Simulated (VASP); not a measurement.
# Si15PC16 (a cell with a defect) in VASP: notebook

Runs on Si15PC16 (a cell with a defect). Level: PBE. Tasks: single point.

Program: VASP 6.6.1. These are calculated values, not measurements. Logs are shortened: lines on timing, memory, paths and dates and some standing lists are left out, and cuts for length are marked.

### 1 The cell of the first run

The cell holds a defect, 32 atoms: a = 6.188 Å, b = 6.188 Å, c = 10.129 Å, α = 90.00°, β = 90.00°, γ = 120.00°.

### 2 Single point, PBE

Input file INCAR:

```
SYSTEM = Si15PC16
PREC = Accurate ; ENCUT = 520
EDIFF = 1E-6 ; ISMEAR = 0
SIGMA = 0.01 ; LREAL = Auto
LASPH = .TRUE. ; NELM = 120
ALGO = Normal ; ISIF = 2
LWAVE = .FALSE. ; LCHARG = .FALSE.
GGA = PE ; NELECT = 130.0
NBANDS = 86 ; GGA_COMPAT = .FALSE.
```

Input file KPOINTS:

```
Automatic mesh
0
Gamma
  1 1 1
  0.25 0.25 0.25
```

Input file POSCAR:

```
Si15PC16
1.0
    6.1879230296      0.0000000560      0.0000000000
   -3.0939615633      5.3588985123      0.0000000000
    0.0000000000      0.0000000000     10.1287833600
Si P C
15 1 16
Direct
    0.3350847170      0.1666782213      0.9374126457
    0.0021619016     -0.0070677780      0.6877893790
    0.0095166647      0.0072253465      0.1864353432
    0.3349364021      0.6657875188      0.9381132585
    0.1677835511      0.8365661472      0.4407568388
    0.0037194361      0.5034300491      0.6875098229
    0.0099457614      0.5091380386      0.1855674784
    0.8344112169      0.1651572618      0.9364196842
    0.6632312853      0.3305090387      0.4344860908
    0.5025474339     -0.0023158705      0.6877646691
    0.5059808894      0.0051298607      0.1867893424
    0.8323449621      0.6631841841      0.9365295803
    0.6642044738      0.8343257764      0.4354883911
    0.4953324387      0.4960378875      0.6850110253
    0.5105640784      0.5082201644      0.1844679518
    0.1287679891      0.3171444297      0.4293899637
    0.3361790895      0.1630972169      0.7503680732
    0.1813407526      0.3487939316      0.2472710210
   -0.0013172666     -0.0057977566      0.5048388428
    0.0012238207      0.0003818520      0.0000020709
    0.3369274787      0.6646952027      0.7509421208
    0.1749045964      0.8427339028      0.2509051019
   -0.0014059330      0.5077617754      0.5045709669
    0.0009904711      0.5000750942      0.0003119659
    0.8374195819      0.1634502694      0.7506481820
    0.6744164642      0.3397065217      0.2491407092
    0.5021707767     -0.0002792526      0.5017369608
    0.5012394739      0.0013657327      0.0005015739
    0.8302365593      0.6582147811      0.7511449938
    0.6762968178      0.8415342573      0.2492207393
    0.4781387072      0.4889274272      0.4959932125
    0.5023451059      0.5018999329     -0.0003154015
```

Potentials or basis: VASP PAW PBE potentials, release 64 (Si, P, C).

Launch:

```sh
> cat potpaw_PBE.64/Si/POTCAR potpaw_PBE.64/P/POTCAR potpaw_PBE.64/C/POTCAR > POTCAR
> mpirun -np 1 vasp_std > vasp.out
```

OUTCAR:

```text
SYSTEM = Si15PC16
   PREC = Accurate
   ENCUT = 520
   EDIFF = 1E-6
   ISMEAR = 0
   LREAL = Auto
   LASPH = .TRUE.
   NELM = 120
   ISIF = 2
   GGA = PE
   NELECT = 130.0

 ion  position               nearest neighbor table
   1  0.335  0.167  0.937-  28 1.89  17 1.89  20 1.90  32 1.90   3 3.07  12 3.07   4 3.09  11 3.09
                             8 3.09   8 3.09   2 3.09   4 3.10  15 3.10  10 3.11  14 3.11  12 3.11
   2  0.002  0.993  0.688-  19 1.85  17 1.90  29 1.91  25 1.91   6 3.03   5 3.04  12 3.08  10 3.08
                            14 3.08   1 3.09  14 3.11  10 3.11   8 3.11  13 3.13
   3  0.010  0.007  0.186-  22 1.88  20 1.89  30 1.90  18 1.93  16 2.98   1 3.07  11 3.08   7 3.08
                            15 3.09   8 3.10  15 3.10   7 3.10  11 3.11   5 3.12  13 3.13  12 3.13
   4  0.335  0.666  0.938-  32 1.88  21 1.90  24 1.90  28 1.91   7 3.05  15 3.07  12 3.09   1 3.09
                             8 3.09  10 3.10   6 3.10   8 3.10   1 3.10  12 3.10  11 3.11  14 3.11
   5  0.168  0.837  0.441-  19 1.87  23 1.88  27 1.90  22 1.92   2 3.04   9 3.06   6 3.07  10 3.08
                            13 3.08  13 3.11   3 3.12   7 3.12   9 3.13  11 3.15
   6  0.004  0.503  0.688-  23 1.85  29 1.87  21 1.90  25 1.93   2 3.03  14 3.07   5 3.07  10 3.07
                            12 3.08   4 3.10   8 3.11  10 3.12  14 3.12   9 3.15
   7  0.010  0.509  0.186-  24 1.88  18 1.88  22 1.91  26 1.91  16 2.99   4 3.05  11 3.07   3 3.08
                            12 3.09  15 3.09  15 3.10   3 3.10  11 3.12   5 3.12   8 3.13   9 3.13
   8  0.834  0.165  0.936-  25 1.88  20 1.89  28 1.90  24 1.91  10 3.08  11 3.09  12 3.09   4 3.09
                             1 3.09   1 3.09   4 3.10   3 3.10  12 3.10   6 3.11   2 3.11   7 3.13
   9  0.663  0.331  0.434-  26 1.88  27 1.90  23 1.93  31 1.95  16 2.92  11 3.06   5 3.06  13 3.07
[... 17 lines left out ...]
  19  0.999  0.994  0.505-   2 1.85   5 1.87  16 1.90  13 1.93
  20  0.001  0.000  0.000-   3 1.89   8 1.89   1 1.90  12 1.92
  21  0.337  0.665  0.751-  14 1.88  10 1.90   4 1.90   6 1.90
  22  0.175  0.843  0.251-   3 1.88  11 1.89   7 1.91   5 1.92
[... 8 lines left out ...]
  31  0.478  0.489  0.496-  14 1.92   9 1.95  13 1.95  16 1.99
  32  0.502  0.502  1.000-  15 1.87  12 1.88   4 1.88   1 1.90

  LATTYP: Found a hexagonal cell.
 ALAT       =     6.1879230296
 C/A-ratio  =     1.6368631787

  Lattice vectors:

 A1 = (   6.1879230296,   0.0000000560,   0.0000000000)
 A2 = (  -3.0939615633,   5.3588985123,   0.0000000000)
 A3 = (   0.0000000000,   0.0000000000,  10.1287833600)

Analysis of symmetry for initial positions (statically):
=====================================================================
 Subroutine PRICEL returns:
 Original cell was already a primitive cell.

 Routine SETGRP: Setting up the symmetry group for a
 hexagonal supercell.

 Subroutine GETGRP returns: Found  1 space group operations
 (whereof  1 operations were pure point group operations)
 out of a pool of 24 trial point group operations.

The static configuration has the point symmetry C_1 .

Analysis of symmetry for dynamics (positions and initial velocities):
=====================================================================
 Subroutine PRICEL returns:
 Original cell was already a primitive cell.

 Routine SETGRP: Setting up the symmetry group for a
 hexagonal supercell.

 Subroutine GETGRP returns: Found  1 space group operations
 (whereof  1 operations were pure point group operations)
 out of a pool of 24 trial point group operations.

The dynamic configuration has the point symmetry C_1 .

 Subroutine INISYM returns: Found  1 space group operations
 (whereof  1 operations are pure point group operations),
 and found     1 'primitive' translations

----------------------------------------------------------------------------------------

                                     Primitive cell

  volume of cell :     335.8750

  direct lattice vectors                    reciprocal lattice vectors
     6.187923030  0.000000056  0.000000000     0.161605112  0.093302757  0.000000000
    -3.093961563  5.358898512  0.000000000    -0.000000002  0.186605511  0.000000000
     0.000000000  0.000000000 10.128783360     0.000000000  0.000000000  0.098728541

  length of vectors
     6.187923030  6.187923030 10.128783360     0.186605511  0.186605511  0.098728541

  position of ions in fractional coordinates (direct lattice)
     0.335084717  0.166678221  0.937412646
     0.002161902  0.992932222  0.687789379
     0.009516665  0.007225347  0.186435343
     0.334936402  0.665787519  0.938113259
     0.167783551  0.836566147  0.440756839
     0.003719436  0.503430049  0.687509823
[... 24 lines left out ...]
     0.478138707  0.488927427  0.495993212
     0.502345106  0.501899933  0.999684598

  ion indices of the primitive-cell ions
   primitive index   ion index
                 1           1
                 2           2
                 3           3
                 4           4
                 5           5
                 6           6
[... 24 lines left out ...]
                31          31
                32          32

----------------------------------------------------------------------------------------

 KPOINTS: Automatic mesh

Automatic generation of k-mesh.
 Grid dimensions read from file:
 generate k-points for:    1    1    1

 Generating k-lattice:

  Cartesian coordinates                     Fractional coordinates (reciprocal lattice)
     0.161605112  0.093302757  0.000000000     1.000000000  0.000000000  0.000000000
    -0.000000002  0.186605511  0.000000000    -0.000000000  1.000000000  0.000000000
     0.000000000  0.000000000  0.098728541     0.000000000  0.000000000  1.000000000

  Length of vectors
     0.186605511  0.186605511  0.098728541

  Shift w.r.t. Gamma in fractional coordinates (k-lattice)
     0.250000000  0.250000000  0.250000000

 Subroutine IBZKPT returns following result:
 ===========================================

 Found      6 irreducible k-points:

 Following reciprocal coordinates:
            Coordinates               Weight
  0.250000  0.250000  0.250000      2.000000
 -0.250000  0.500000  0.250000      2.000000
  0.500000  0.250000  0.250000      2.000000
 -0.250000 -0.250000  0.250000      2.000000
  0.250000  0.500000  0.250000      2.000000
  0.500000 -0.250000  0.250000      2.000000
   k-points           NKPTS =      6   k-points in BZ     NKDIM =      6   number of bands    NBANDS=     86
   number of dos      NEDOS =    301   number of ions     NIONS =     32
   total plane-waves  NPLWV = 184320
   dimension x,y,z NGX =    48 NGY =   48 NGZ =   80
   dimension x,y,z NGXF=    96 NGYF=   96 NGZF=  160
   ions per type =              15   1  16
   NGX,Y,Z   is equivalent  to a cutoff of  12.90, 12.90, 13.13 a.u.
   NGXF,Y,Z  is equivalent  to a cutoff of  25.79, 25.79, 26.26 a.u.
 SYSTEM =  Si15PC16
   PREC   = accura    normal or accurate (medium, high low for compatibility)
   ISTART =      0    job   : 0-new  1-cont  2-samecut
   ICHARG =      2    charge: 1-file 2-atom 10-const
   ISPIN  =      1    spin polarized calculation?
   LNONCOLLINEAR =      F non collinear calculations
   LSORBIT =      F    spin-orbit coupling
   LASPH  =      T    aspherical Exc in radial PAW
   ENCUT  =  520.0 eV  38.22 Ry    6.18 a.u.  11.51 11.51 18.83*2*pi/ulx,y,z
   NELM   =    120;   NELMIN=  2; NELMDL= -5     # of ELM steps
   EDIFF  = 0.1E-05   stopping-criterion for ELM
   LREAL  =      T    real-space projection
   EDIFFG = 0.1E-04   stopping-criterion for IOM
   NSW    =      0    number of steps for IOM
   IBRION =     -1    ionic relax: 0-MD 1-quasi-New 2-CG
   NFREE  =      0    steps in history (QN), initial steepest desc. (CG)
   ISIF   =      2    stress and relaxation
   ISYM   =      2    0-nonsym 1-usesym 2-fastsym
   POTIM  = 0.5000    time-step for ionic-motion
   TEBEG  =    0.0;   TEEND  =   0.0 temperature during run
   PSTRESS=    0.0 pullay stress
   NELECT =     130.0000    total number of electrons
   NUPDOWN=      -1.0000    fix difference up-down
   EMIN   =  10.00;   EMAX   =-10.00  energy-range for DOS
   EFERMI =   0.00;   METHOD = LEGACY
   ISMEAR =     0;   SIGMA  =   0.01  broadening in eV -4-tet -1-fermi 0-gaus
   EFERMI_NEDOS =   21; number of points for ismear=-14 and -15
   IALGO  =     38    algorithm
   IMIX   =      4    mixing-type and parameters
     AMIX     =   0.40;   BMIX     =  1.00
     AMIX_MAG =   1.60;   BMIX_MAG =  1.00
  volume/ion in A,a.u.               =      10.50        70.83
  Fermi-wavevector in a.u.,A,eV,Ry     =   1.193063  2.254562 19.366523  1.423399
  Thomas-Fermi vector in A             =   2.329086
   LORBIT       =      0    0 simple, 1 ext, 2 COOP (PROOUT), +10 PAW based schemes
   GGA     = PE    functional components
   LHFCALC =     F    Hartree Fock is set to
   AEXX    =    0.0000 exact exchange contribution
   IVDW    =     0    specifies the selected vdW correction
   LEPSILON=     F    determine dielectric tensor
   LRPA    =     F    only Hartree local field effects (RPA)
 non-spin polarized calculation
 Gauss-broadening in eV      SIGMA  =   0.01
  energy-cutoff  :      520.00
  volume of cell :      335.88
 maximum number of plane-waves:      9024
 NGX is ok and might be reduce to    48
   NGX = 23   NGY = 23   NGZ = 37

 number of electron     130.0000001 magnetization

 Free energy of the ion-electron system (eV)
  ---------------------------------------------------
  ext. energy  EPLUGINS =         0.00000000
  ---------------------------------------------------
  free energy    TOTEN  =      -232.51168534 eV

  energy without entropy =     -232.51168534  energy(sigma->0) =     -232.51168534

 E-fermi :  11.2391     XC(G=0): -11.3805

 val. band max:       11.1691828093   @ k =  -0.2500   0.5000   0.2500
 cond. band min:      11.3042667707   @ k =  -0.2500   0.5000   0.2500
 fundamental gap:      0.1350839614
 Fermi energy:        11.2390860657

 k-point     1 :       0.2500    0.2500    0.2500
  band No.  band energies     occupation
      1      -6.8803      2.00000
      2      -6.2181      2.00000
      3      -5.7805      2.00000
      4      -5.5988      2.00000
      5      -5.2132      2.00000
      6      -5.0569      2.00000
[... 469 lines left out ...]
     76      13.3796      0.00000
     77      13.5796      0.00000
 [bands above 77 left out]

------------------------ aborting loop because EDIFF is reached ----------------------------------------

  FORCE on cell =-STRESS in cart. coord.  units (eV):
  Direction    XX          YY          ZZ          XY          YZ          ZX
  --------------------------------------------------------------------------------------
  -------------------------------------------------------------------------------------
  Total       -0.1535250     -0.4279208     26.6670127     -2.7561026     -4.5086637     -4.9429625
  in kB       -0.7323385     -2.0412503    127.2058926    -13.1470477    -21.5070432    -23.5787175
  external PRESSURE =      41.4774346 kB  Pullay stress =       0.0000000 kB

 VOLUME and BASIS-vectors are now :
 -----------------------------------------------------------------------------
  energy-cutoff  :      520.00
  volume of cell :      335.88
      direct lattice vectors                 reciprocal lattice vectors
     6.187923030  0.000000056  0.000000000     0.161605112  0.093302757  0.000000000
    -3.093961563  5.358898512  0.000000000    -0.000000002  0.186605511  0.000000000
     0.000000000  0.000000000 10.128783360     0.000000000  0.000000000  0.098728541

 POSITION                                       TOTAL-FORCE (eV/Angst)
 -----------------------------------------------------------------------------------
      1.55778      0.89321      9.49485        -0.121808      0.075748     -0.004463
     -3.05872      5.32102      6.96647        -0.011101      0.163272      0.182999
      0.03653      0.03872      1.88836        -0.218499      0.110159     -0.094620
      0.01264      3.56789      9.50195        -0.097796      0.101701      0.006254
     -1.55007      4.48307      4.46433         0.414595      0.010337     -0.410438
     -1.53458      2.69783      6.96364         0.257582     -0.427280      0.178834
[... 24 lines left out ...]
      1.44596      2.62011      5.02381         0.072262      0.064995      0.276505
      1.55561      2.68963     10.12559         0.184452     -0.158074     -0.175405
 -----------------------------------------------------------------------------------
    total drift:                               -0.061011     -0.006523     -0.000414

  FREE ENERGIE OF THE ION-ELECTRON SYSTEM (eV)
  ---------------------------------------------------
  free  energy   TOTEN  =      -232.5116853373 eV

  energy  without entropy=     -232.5116853373  energy(sigma->0) =     -232.51168534
```

It took 7.8 min on 1 thread of Intel Xeon 8481C, shared host; peak memory 0.47 GiB.

Results:

- Free energy: -232.5117 eV
- Largest force: 0.583 eV/Å

Forces in eV/Å, atoms in the order of the input:
```
Si  -0.122  0.076 -0.004
Si  -0.011  0.163  0.183
Si  -0.218  0.110 -0.095
Si  -0.098  0.102  0.006
Si   0.415  0.010 -0.410
Si   0.258 -0.427  0.179
Si  -0.272  0.027  0.077
Si  -0.083  0.068  0.149
Si   0.119 -0.119 -0.018
Si   0.085  0.067 -0.059
Si   0.115  0.057 -0.019
Si  -0.092  0.201  0.202
Si  -0.003 -0.034 -0.269
Si   0.156 -0.275 -0.185
Si   0.045  0.171  0.050
P    0.082  0.108 -0.177
C   -0.211  0.069  0.011
C    0.132 -0.329  0.329
C   -0.182 -0.067  0.109
C    0.144 -0.080 -0.062
C   -0.325  0.090 -0.003
C    0.047 -0.157  0.184
C    0.042 -0.181 -0.123
C    0.125 -0.063 -0.161
C   -0.157  0.172 -0.125
C    0.127  0.045  0.065
C   -0.234  0.109  0.112
C    0.135 -0.118 -0.024
C   -0.279  0.292 -0.175
C    0.004  0.006  0.152
C    0.072  0.065  0.277
C    0.184 -0.158 -0.175
```

Caveat: the k points lie up to 0.59 Å⁻¹ apart; the cell carries a net charge on a neutralising background, which shifts energy and pressure; the cell is charged against a uniform background, so pressure and absolute levels hang on convention.

### 3 Single point, PBE

Input file INCAR:

```
SYSTEM = Si15PC16
PREC = Accurate
ENCUT = 520
EDIFF = 1E-6
ISMEAR = -1
SIGMA = 0.01
LREAL = Auto
LASPH = .TRUE.
NELM = 120
ALGO = Normal
ISIF = 2
LWAVE = .FALSE.
LCHARG = .FALSE.
GGA = PE
NELECT = 130.0
NBANDS = 86
GGA_COMPAT = .FALSE.
```

Input file KPOINTS:

```
regular mesh
0
G
  1 1 1
  0 0 0
```

POSCAR: that of step 2 with these lines changed.

```diff
@@ -2,5 +2,5 @@
 1.0
-    6.1879230296      0.0000000560      0.0000000000
-   -3.0939615633      5.3588985123      0.0000000000
-    0.0000000000      0.0000000000     10.1287833600
+    6.1879230256      0.0000000581      0.0000000000
+   -3.0939615631      5.3588985078      0.0000000000
+    0.0000000000      0.0000000000     10.1287833594
 Si P C
```

Potentials or basis: VASP PAW PBE potentials, release 64 (Si, P, C).

Launch:

```sh
> cat potpaw_PBE.64/Si/POTCAR potpaw_PBE.64/P/POTCAR potpaw_PBE.64/C/POTCAR > POTCAR
> mpirun -np 1 vasp_gam > vasp.out
```

Run time: 74 s. Hardware: 1 thread of Intel Xeon (Emerald Rapids), shared host; peak memory 0.4 GiB.

The run converged. Its results:

| Quantity | Value |
| --- | --- |
| Free energy | -208.3796 eV |
| Largest force | 2.038 eV/Å |

Forces in eV/Å, atoms in the order of the input:
```
Si   0.172  0.240 -0.273
Si   0.861 -0.047  0.632
Si  -0.567 -0.205  0.494
Si   0.003  0.231  0.073
Si   0.753  0.079  1.458
Si   0.236  0.282  0.456
Si  -0.487 -0.030  0.543
Si  -0.176  0.143  0.368
Si   0.678 -0.576  0.783
Si  -0.751 -0.195 -0.114
Si   0.357  0.069  0.526
Si  -0.082  0.031  0.044
Si  -0.237  0.782  0.178
Si   0.283 -0.527  0.870
Si   0.230  0.503  0.746
P   -0.347 -0.179  0.972
C   -0.221  0.145 -0.231
C   -0.549 -0.558  0.703
C   -0.217  0.911 -1.377
C    0.170 -0.032 -0.186
C   -0.049 -0.035 -0.282
C   -0.238 -0.104 -0.325
C    0.660 -0.821 -1.745
C    0.166 -0.020 -0.327
C    0.077  0.067 -0.471
C   -0.024  0.105 -0.631
C   -0.038  0.211 -0.660
C    0.057 -0.167 -0.262
C   -0.465  0.161 -0.693
C    0.088  0.060 -0.521
C   -0.287 -0.220 -0.527
C   -0.055 -0.303 -0.221
```

Levels at points of the mesh, in eV from the Fermi level:
| k point | band 61 | band 62 | band 63 | band 64 | band 65 | band 66 | band 67 | band 68 | band 69 | band 70 |
| --- | --- | --- | --- | --- | --- | --- | --- | --- | --- | --- |
| (0.00, 0.00, 0.00) | -2.25 | -1.91 | -1.73 | -1.67 | -0.06 | 0.06 | 0.16 | 0.27 | 0.37 | 0.46 |

Caveat: the k points lie up to 1.17 Å⁻¹ apart, too coarse for converged energies, forces and pressures; the cell carries a net charge on a neutralising background, which shifts energy and pressure; the cell is charged against a uniform background, so pressure and absolute levels hang on convention.

(Part 1 of 2 ends here.)
